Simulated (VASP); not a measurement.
A run of VASP 6.6.1:

Contents of INCAR:

```
PREC = Accurate ; ENCUT = 520
EDIFF = 1E-8 ; ISMEAR = 0
SIGMA = 0.01 ; LREAL = False
LASPH = True ; NELM = 80
ALGO = Normal ; ISIF = 2
LWAVE = False ; LCHARG = False
GGA = PS ; LEPSILON = True
```

File KPOINTS:

```
Automatic mesh
0
Gamma
  7 7 7
```

POSCAR

```
PbS
1.0
    0.0000000000      2.9504121292      2.9504121292
    2.9504121292      0.0000000000      2.9504121292
    2.9504121292      2.9504121292      0.0000000000
Pb S
1 1
Direct
    0.0000000000      0.0000000000      0.0000000000
    0.5000000000      0.5000000000      0.5000000000
```

Potentials or basis: VASP PAW PBE potentials, release 64 (Pb_d, S).

Command:

```bash
$ cat potpaw_PBE.64/Pb_d/POTCAR potpaw_PBE.64/S/POTCAR > POTCAR
$ mpirun -np 1 vasp_std > vasp.out
```

Hardware: 1 thread of AMD EPYC 9R45 96-Core Processor (Zen 5), on a shared host.

Estimate the wall time of this run.

Run time: 2.1 min on 1 thread of AMD EPYC 9R45 96-Core Processor (Zen 5) (shared host), peak memory 0.22 GiB. Counts: scf iterations 151, k points 20.
